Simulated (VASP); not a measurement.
# ScCu3 (I4/mmm) in VASP: notebook

ScCu3 is run at these levels: PBEsol; tasks: single point.

Program: VASP 6.6.1. These are calculated values, not measurements. Logs are shortened: lines on timing, memory, paths and dates and some standing lists are left out, and cuts for length are marked.

### Step 1. The cell of the first run

The structure is tetragonal, space group I4/mmm (No. 139). Conventional cell: a = 3.804 Å, b = 3.804 Å, c = 7.229 Å, α = 90.00°, β = 90.00°, γ = 90.00°. Within 3.9 Å of Sc (site symmetry 4/mmm) lie 14 Cu at 2.62 to 3.61 Å and 4 Sc at 3.80 Å. Cu (site symmetry -4m2) has 4 Sc at 2.62 Å and 14 Cu at 2.62 to 3.80 Å within 3.9 Å. Within 3.9 Å of Cu (site symmetry 4/mmm) lie 12 Cu at 2.62 to 3.80 Å and 6 Sc at 2.69 to 3.61 Å.

### Step 2. Single point, PBEsol

File INCAR:

```
ALGO = Normal ; EDIFF = 1E-7
ENCUT = 520 ; GGA = PS
ISIF = 2 ; ISMEAR = 1
LASPH = True ; LCHARG = False
LREAL = False ; LWAVE = False
NBANDS = 30 ; NELM = 80
PREC = Accurate ; SIGMA = 0.15
```

File KPOINTS:

```
k-points
0
Gamma
  8 8 8
```

File POSCAR:

```
ScCu3
1.0
   -1.9018399812      1.9018399812      3.6143416411
    1.9018399812     -1.9018399812      3.6143416411
    1.9018399812      1.9018399812     -3.6143416411
Sc Cu
1 3
Direct
    0.0000000000      0.0000000000      0.0000000000
    0.7500000000      0.2500000000      0.5000000000
    0.2500000000      0.7500000000      0.5000000000
    0.5000000000      0.5000000000      0.0000000000
```

Potentials or basis: VASP PAW PBE potentials, release 64 (Sc_sv, Cu).

Started as:

```bash
cat potpaw_PBE.64/Sc_sv/POTCAR potpaw_PBE.64/Cu/POTCAR > POTCAR
mpirun -np 1 vasp_std > vasp.out
```

OUTCAR:

```text
EDIFF = 1E-7
   ENCUT = 520
   GGA = PS
   ISIF = 2
   ISMEAR = 1
   LASPH = True
   LREAL = False
   NELM = 80
   PREC = Accurate

 ion  position               nearest neighbor table
   1  0.000  0.000  0.000-   2 2.62   3 2.62   2 2.62   3 2.62   2 2.62   3 2.62   2 2.62   3 2.62
                             4 2.69   4 2.69   4 2.69   4 2.69
   2  0.750  0.250  0.500-   4 2.62   1 2.62   1 2.62   4 2.62   1 2.62   4 2.62   4 2.62   1 2.62
                             3 2.69   3 2.69   3 2.69   3 2.69
   3  0.250  0.750  0.500-   1 2.62   4 2.62   1 2.62   4 2.62   1 2.62   4 2.62   1 2.62   4 2.62
                             2 2.69   2 2.69   2 2.69   2 2.69
   4  0.500  0.500  0.000-   3 2.62   2 2.62   2 2.62   3 2.62   2 2.62   3 2.62   3 2.62   2 2.62
                             1 2.69   1 2.69   1 2.69   1 2.69

  LATTYP: Found a body centered tetragonal cell.
 ALAT       =     3.8036799624
 C/A-ratio  =     1.9004446624

  Lattice vectors:

 A1 = (  -1.9018399812,   1.9018399812,   3.6143416411)
 A2 = (   1.9018399812,  -1.9018399812,   3.6143416411)
 A3 = (   1.9018399812,   1.9018399812,  -3.6143416411)

Analysis of symmetry for initial positions (statically):
=====================================================================
 Subroutine PRICEL returns:
 Original cell was already a primitive cell.

 Routine SETGRP: Setting up the symmetry group for a
 body centered tetragonal supercell.

 Subroutine GETGRP returns: Found 16 space group operations
 (whereof 16 operations were pure point group operations)
 out of a pool of 16 trial point group operations.

The static configuration has the point symmetry D_4h.

Analysis of symmetry for dynamics (positions and initial velocities):
=====================================================================
 Subroutine PRICEL returns:
 Original cell was already a primitive cell.

 Routine SETGRP: Setting up the symmetry group for a
 body centered tetragonal supercell.

 Subroutine GETGRP returns: Found 16 space group operations
 (whereof 16 operations were pure point group operations)
 out of a pool of 16 trial point group operations.

The dynamic configuration has the point symmetry D_4h.

 Subroutine INISYM returns: Found 16 space group operations
 (whereof 16 operations are pure point group operations),
 and found     1 'primitive' translations

----------------------------------------------------------------------------------------

                                     Primitive cell

  volume of cell :      52.2922

  direct lattice vectors                    reciprocal lattice vectors
    -1.901839981  1.901839981  3.614341641     0.000000000  0.262903296  0.138337780
     1.901839981 -1.901839981  3.614341641     0.262903296  0.000000000  0.138337780
     1.901839981  1.901839981 -3.614341641     0.262903296  0.262903296  0.000000000

  length of vectors
     4.505269817  4.505269817  4.505269817     0.297078247  0.297078247  0.371801407

  position of ions in fractional coordinates (direct lattice)
     0.000000000  0.000000000  0.000000000
     0.750000000  0.250000000  0.500000000
     0.250000000  0.750000000  0.500000000
     0.500000000  0.500000000  0.000000000

  ion indices of the primitive-cell ions
   primitive index   ion index
                 1           1
                 2           2
                 3           3
                 4           4

----------------------------------------------------------------------------------------

 KPOINTS: k-points

Automatic generation of k-mesh.
 Grid dimensions read from file:
 generate k-points for:    8    8    8

 Generating k-lattice:

  Cartesian coordinates                     Fractional coordinates (reciprocal lattice)
     0.000000000  0.032862912  0.017292223     0.125000000  0.000000000  0.000000000
     0.032862912  0.000000000  0.017292223     0.000000000  0.125000000  0.000000000
     0.032862912  0.032862912  0.000000000     0.000000000  0.000000000  0.125000000

  Length of vectors
     0.037134781  0.037134781  0.046475176

  Shift w.r.t. Gamma in fractional coordinates (k-lattice)
     0.000000000  0.000000000  0.000000000

 Subroutine IBZKPT returns following result:
 ===========================================

 Found     59 irreducible k-points:

 Following reciprocal coordinates:
            Coordinates               Weight
  0.000000  0.000000  0.000000      1.000000
  0.125000 -0.000000  0.000000      8.000000
  0.250000 -0.000000  0.000000      8.000000
  0.375000  0.000000 -0.000000      8.000000
  0.500000 -0.000000  0.000000      4.000000
  0.125000  0.125000  0.000000      8.000000
[... 16 lines left out ...]
  0.250000  0.125000  0.125000     16.000000
  0.375000  0.125000  0.125000      8.000000
 [... further k-points ...]
   k-points           NKPTS =     59   k-points in BZ     NKDIM =     59   number of bands    NBANDS=     30
   number of dos      NEDOS =    301   number of ions     NIONS =      4
   total plane-waves  NPLWV =  46656
   dimension x,y,z NGX =    36 NGY =   36 NGZ =   36
   dimension x,y,z NGXF=    72 NGYF=   72 NGZF=   72
   ions per type =               1   3
   NGX,Y,Z   is equivalent  to a cutoff of  13.28, 13.28, 13.28 a.u.
   NGXF,Y,Z  is equivalent  to a cutoff of  26.57, 26.57, 26.57 a.u.
 SYSTEM =  unknown system
   PREC   = accura    normal or accurate (medium, high low for compatibility)
   ISTART =      0    job   : 0-new  1-cont  2-samecut
   ICHARG =      2    charge: 1-file 2-atom 10-const
   ISPIN  =      1    spin polarized calculation?
   LNONCOLLINEAR =      F non collinear calculations
   LSORBIT =      F    spin-orbit coupling
   LASPH  =      T    aspherical Exc in radial PAW
   ENCUT  =  520.0 eV  38.22 Ry    6.18 a.u.   8.38  8.38  8.38*2*pi/ulx,y,z
   NELM   =     80;   NELMIN=  2; NELMDL= -5     # of ELM steps
   EDIFF  = 0.1E-06   stopping-criterion for ELM
   LREAL  =      F    real-space projection
   EDIFFG = 0.1E-05   stopping-criterion for IOM
   NSW    =      0    number of steps for IOM
   IBRION =     -1    ionic relax: 0-MD 1-quasi-New 2-CG
   NFREE  =      0    steps in history (QN), initial steepest desc. (CG)
   ISIF   =      2    stress and relaxation
   ISYM   =      2    0-nonsym 1-usesym 2-fastsym
   POTIM  = 0.5000    time-step for ionic-motion
   TEBEG  =    0.0;   TEEND  =   0.0 temperature during run
   PSTRESS=    0.0 pullay stress
   NELECT =      44.0000    total number of electrons
   NUPDOWN=      -1.0000    fix difference up-down
   EMIN   =  10.00;   EMAX   =-10.00  energy-range for DOS
   EFERMI =   0.00;   METHOD = LEGACY
   ISMEAR =     1;   SIGMA  =   0.15  broadening in eV -4-tet -1-fermi 0-gaus
   EFERMI_NEDOS =   21; number of points for ismear=-14 and -15
   IALGO  =     38    algorithm
   IMIX   =      4    mixing-type and parameters
     AMIX     =   0.40;   BMIX     =  1.00
     AMIX_MAG =   1.60;   BMIX_MAG =  1.00
  volume/ion in A,a.u.               =      13.07        88.22
  Fermi-wavevector in a.u.,A,eV,Ry     =   1.545539  2.920645 32.500118  2.388691
  Thomas-Fermi vector in A             =   2.650903
   LORBIT       =      0    0 simple, 1 ext, 2 COOP (PROOUT), +10 PAW based schemes
   GGA     = PS    functional components
   LHFCALC =     F    Hartree Fock is set to
   AEXX    =    0.0000 exact exchange contribution
   IVDW    =     0    specifies the selected vdW correction
   LEPSILON=     F    determine dielectric tensor
   LRPA    =     F    only Hartree local field effects (RPA)
 non-spin polarized calculation
 Methfessel and Paxton  Order N= 1 SIGMA  =   0.15
  energy-cutoff  :      520.00
  volume of cell :       52.29
 maximum number of plane-waves:      1421
 NGX is ok and might be reduce to    36
   NGX = 17   NGY = 17   NGZ = 17

 number of electron      44.0000018 magnetization

 Free energy of the ion-electron system (eV)
  ---------------------------------------------------
  ext. energy  EPLUGINS =         0.00000000
  ---------------------------------------------------
  free energy    TOTEN  =       -20.12323173 eV

  energy without entropy =      -20.12174475  energy(sigma->0) =      -20.12273607

 E-fermi :   7.2356     XC(G=0): -12.5290

 val. band max:        7.2223260927   @ k =  -0.3750  -0.3750   0.2500
 cond. band min:       7.2386212019   @ k =   0.5000   0.5000   0.3750
 fundamental gap:      0.0162951093
 Fermi energy:         7.2355528395

 k-point     1 :       0.0000    0.0000    0.0000
  band No.  band energies     occupation
      1     -41.7070      2.00000
      2     -20.5335      2.00000
      3     -20.4672      2.00000
      4     -20.4672      2.00000
      5      -1.4085      2.00000
      6       2.3363      2.00000
[... 22 lines left out ...]
     29      13.6360      0.00000
     30      15.4365      0.00000

 k-point     2 :       0.1250   -0.0000    0.0000
  band No.  band energies     occupation
      1     -41.7063      2.00000
      2     -20.5346      2.00000
      3     -20.4769      2.00000
      4     -20.4671      2.00000
      5      -1.1746      2.00000
      6       2.4242      2.00000
[... 22 lines left out ...]
     29      13.9301      0.00000
     30      14.4818      0.00000

 k-point     3 :       0.2500   -0.0000    0.0000
  band No.  band energies     occupation
      1     -41.7047      2.00000
      2     -20.5375      2.00000
      3     -20.4998      2.00000
      4     -20.4668      2.00000
      5      -0.5021      2.00000
      6       2.6631      2.00000
[... 22 lines left out ...]
     29      14.2180      0.00000
     30      15.0611      0.00000

 k-point     4 :       0.3750    0.0000   -0.0000
  band No.  band energies     occupation
      1     -41.7032      2.00000
      2     -20.5419      2.00000
      3     -20.5210      2.00000
      4     -20.4665      2.00000
      5       0.5143      2.00000
      6       2.7104      2.00000
[... 22 lines left out ...]
     29      14.2366      0.00000
     30      14.9490      0.00000

 k-point     5 :       0.5000   -0.0000    0.0000
  band No.  band energies     occupation
      1     -41.7025      2.00000
      2     -20.5454      2.00000
      3     -20.5280      2.00000
      4     -20.4664      2.00000
      5       1.5128      2.00000
      6       1.9389      2.00000
[... 22 lines left out ...]
     29      14.2075      0.00000
     30      14.7215      0.00000
[... 526 lines left out ...]
     29      13.9100      0.00000
     30      14.0636      0.00000

 k-point    22 :       0.1250    0.1250    0.1250
  band No.  band energies     occupation
      1     -41.7030      2.00000
      2     -20.5362      2.00000
      3     -20.5013      2.00000
      4     -20.4925      2.00000
      5       0.1383      2.00000
      6       2.8077      2.00000
[... 22 lines left out ...]
     29      13.5606      0.00000
     30      14.2078      0.00000

 k-point    23 :       0.2500    0.1250    0.1250
  band No.  band energies     occupation
      1     -41.7016      2.00000
      2     -20.5381      2.00000
      3     -20.5177      2.00000
      4     -20.4945      2.00000
      5       1.0113      2.00000
      6       2.5221      2.00000
[... 22 lines left out ...]
     29      13.3914      0.00000
     30      14.2960      0.00000

 k-point    24 :       0.3750    0.1250    0.1250
  band No.  band energies     occupation
      1     -41.7010      2.00000
      2     -20.5396      2.00000
      3     -20.5248      2.00000
      4     -20.4941      2.00000
      5       1.7204      2.00000
      6       2.1312      2.00000
[... 22 lines left out ...]
     29      13.3468      0.00000
     30      14.3234      0.00000

 [... further k-points ...]

------------------------ aborting loop because EDIFF is reached ----------------------------------------

  FORCE on cell =-STRESS in cart. coord.  units (eV):
  Direction    XX          YY          ZZ          XY          YZ          ZX
  --------------------------------------------------------------------------------------
  -------------------------------------------------------------------------------------
  Total        2.0280002      2.0280002      2.0571785      0.0000000      0.0000000      0.0000000
  in kB       62.1357359     62.1357359     63.0297254      0.0000000      0.0000000      0.0000000
  external PRESSURE =      62.4337324 kB  Pullay stress =       0.0000000 kB

 VOLUME and BASIS-vectors are now :
 -----------------------------------------------------------------------------
  energy-cutoff  :      520.00
  volume of cell :       52.29
      direct lattice vectors                 reciprocal lattice vectors
    -1.901839981  1.901839981  3.614341641     0.000000000  0.262903296  0.138337780
     1.901839981 -1.901839981  3.614341641     0.262903296  0.000000000  0.138337780
     1.901839981  1.901839981 -3.614341641     0.262903296  0.262903296  0.000000000

 POSITION                                       TOTAL-FORCE (eV/Angst)
 -----------------------------------------------------------------------------------
      0.00000      0.00000      0.00000        -0.000000      0.000000      0.000000
      0.00000      1.90184      1.80717         0.000000     -0.000000     -0.000000
      1.90184      0.00000      1.80717         0.000000      0.000000      0.000000
      0.00000      0.00000      3.61434        -0.000000      0.000000      0.000000
 -----------------------------------------------------------------------------------
    total drift:                               -0.000000      0.000000      0.000000

  FREE ENERGIE OF THE ION-ELECTRON SYSTEM (eV)
  ---------------------------------------------------
  free  energy   TOTEN  =       -20.1232317284 eV

  energy  without entropy=      -20.1217447542  energy(sigma->0) =      -20.12273607
```

Wall time 93 s (1 thread of Intel Xeon 6975P-C (Granite Rapids), shared host); peak memory 0.24 GiB.

Results:

```yaml
Free_energy: -20.1232 eV
Pressure: 6.2 GPa
Band_gap_on_the_k_mesh: zero (bands 22 and 23 overlap by 1.85 eV)
```

Caveat: the cell stands under pressure; the PAW data sets were made with another functional, which shifts forces and pressure a little.

### Step 3. Single point, PBEsol

This run uses another cell than the first one, of 13.35 Å³/atom.

File INCAR:

```
  ALGO = Normal
  EDIFF = 1E-6
  ENCUT = 520
  GGA = PS
  ISIF = 2
  ISMEAR = 1
  LASPH = True
  LCHARG = False
  LREAL = False
  LWAVE = False
  NBANDS = 30
  NELM = 100
  PREC = Accurate
  SIGMA = 0.15
```

KPOINTS is that of step 2.

File POSCAR:

```
ScCu3
1.0
   -1.9152336618      1.9152336618      3.6397955898
    1.9152336618     -1.9152336618      3.6397955898
    1.9152336618      1.9152336618     -3.6397955898
Sc Cu
1 3
Direct
    0.0000000000      0.0000000000      0.0000000000
    0.7500000000      0.2500000000      0.5000000000
    0.2500000000      0.7500000000      0.5000000000
    0.5000000000      0.5000000000      0.0000000000
```

Potentials or basis: VASP PAW PBE potentials, release 64 (Sc_sv, Cu).

Started as:

```bash
cat potpaw_PBE.64/Sc_sv/POTCAR potpaw_PBE.64/Cu/POTCAR > POTCAR
mpirun -np 1 vasp_std > vasp.out
```

It took 80 s on 1 thread of Intel Xeon 6975P-C (Granite Rapids), shared host; peak memory 0.25 GiB.

The run converged. Its results:

* Free energy: -20.1566 eV
* Pressure: 2.8 GPa
* Band gap on the k mesh: zero (bands 22 and 23 overlap by 1.84 eV)

Stress tensor (GPa, compression positive):
```
2.80 0.00 0.00
0.00 2.80 0.00
0.00 0.00 2.88
```

Levels at points of the mesh, in eV from the Fermi level:
```
           k point  band 19  band 20  band 21  band 22  band 23  band 24  band 25  band 26
(0.00, 0.00, 0.00)    -2.60    -2.21     0.83     0.89     0.89     1.48     2.37     3.08
(0.50, 0.00, 0.00)    -2.73    -2.37    -2.07    -0.67     0.78     2.21     2.37     2.55
(0.50, 0.50, 0.00)    -2.54    -2.39    -0.94    -0.77    -0.24    -0.13     1.60     1.80
(0.50, 0.50, 0.50)    -2.43    -2.38    -2.21     0.96     1.41     1.41     2.69     2.76
```

Caveat: the PAW data sets were made with another functional, which shifts forces and pressure a little.

### Step 4. Single point, PBEsol

This run uses another cell than the first one, of 13.63 Å³/atom.

File INCAR:

```
ALGO     = Normal         # electronic algorithm
EDIFF    = 1E-7           # SCF threshold, eV
ENCUT    = 520            # plane-wave cutoff, eV
GGA      = PS             # functional
ISIF     = 2              # what is computed and relaxed
ISMEAR   = 1              # smearing method
LASPH    = T              # aspherical terms in the spheres
LCHARG   = F              # write CHGCAR
LREAL    = F              # projectors in reciprocal space
LWAVE    = F              # write WAVECAR
NBANDS   = 30             # bands
NELM     = 80             # most SCF steps
PREC     = Accurate       # precision mode
SIGMA    = 0.15           # smearing width, eV
```

KPOINTS is that of step 3.

File POSCAR:

```
ScCu3
1.0
   -1.9284425873      1.9284425873      3.6648984216
    1.9284425873     -1.9284425873      3.6648984216
    1.9284425873      1.9284425873     -3.6648984216
Sc Cu
1 3
Direct
    0.0000000000      0.0000000000      0.0000000000
    0.7500000000      0.2500000000      0.5000000000
    0.2500000000      0.7500000000      0.5000000000
    0.5000000000      0.5000000000      0.0000000000
```

Started as:

```bash
cat potpaw_PBE.64/Sc_sv/POTCAR potpaw_PBE.64/Cu/POTCAR > POTCAR
mpirun -np 1 vasp_std > vasp.out
```

Wall time 83 s (1 thread of Intel Xeon 6975P-C (Granite Rapids), shared host); peak memory 0.25 GiB.

It converged, with:

| Quantity | Value |
| --- | --- |
| Free energy | -20.1702 eV |
| Pressure | 0.5 GPa |
| Band gap on the k mesh | zero (bands 22 and 23 overlap by 1.82 eV) |

Stress tensor (GPa, compression positive):
```
0.51 0.00 0.00
0.00 0.51 0.00
0.00 0.00 0.59
```

Levels at points of the mesh, in eV from the Fermi level:
```
           k point  band 18  band 19  band 20  band 21  band 22  band 23  band 24  band 25  band 26  band 27
(0.00, 0.00, 0.00)    -2.59    -2.55    -2.17     0.82     0.89     0.89     1.45     2.35     3.02     6.11
(0.50, 0.00, 0.00)    -2.73    -2.68    -2.33    -2.04    -0.65     0.78     2.17     2.32     2.49     2.95
(0.50, 0.50, 0.00)    -2.50    -2.49    -2.35    -0.95    -0.73    -0.23    -0.14     1.58     1.77     3.00
(0.50, 0.50, 0.50)    -2.39    -2.39    -2.34    -2.18     0.94     1.40     1.40     2.63     2.71     2.71
```

Caveat: the PAW data sets were made with another functional, which shifts forces and pressure a little.

### Step 5. Overview

| cell | gap on the mesh (eV) | pressure (GPa) |
| --- | --- | --- |
| a = 4.505 Å, angles 130.1, 130.1, 73.3°, 4 atoms | none | 6.2 |
| a = 4.537 Å, angles 130.1, 130.1, 73.3°, 4 atoms | none | 2.8 |
| a = 4.568 Å, angles 130.1, 130.1, 73.3°, 4 atoms | none | 0.5 |

Alike in all rows: task single point; level PBEsol; potentials or basis VASP PAW PBE potentials, release 64 (Sc_sv, Cu); no spin polarisation; k mesh 8 × 8 × 8; cutoff (eV) 520; smearing methfessel-paxton 0.15 eV.

Caveats: the PAW data sets were made with another functional, which shifts forces and pressure a little; the cell stands under pressure (at least some runs).

Absolute energies hang on the potentials; compare differences alone.

The gap in the log of VASP goes by the Fermi energy; the results here count the filled bands.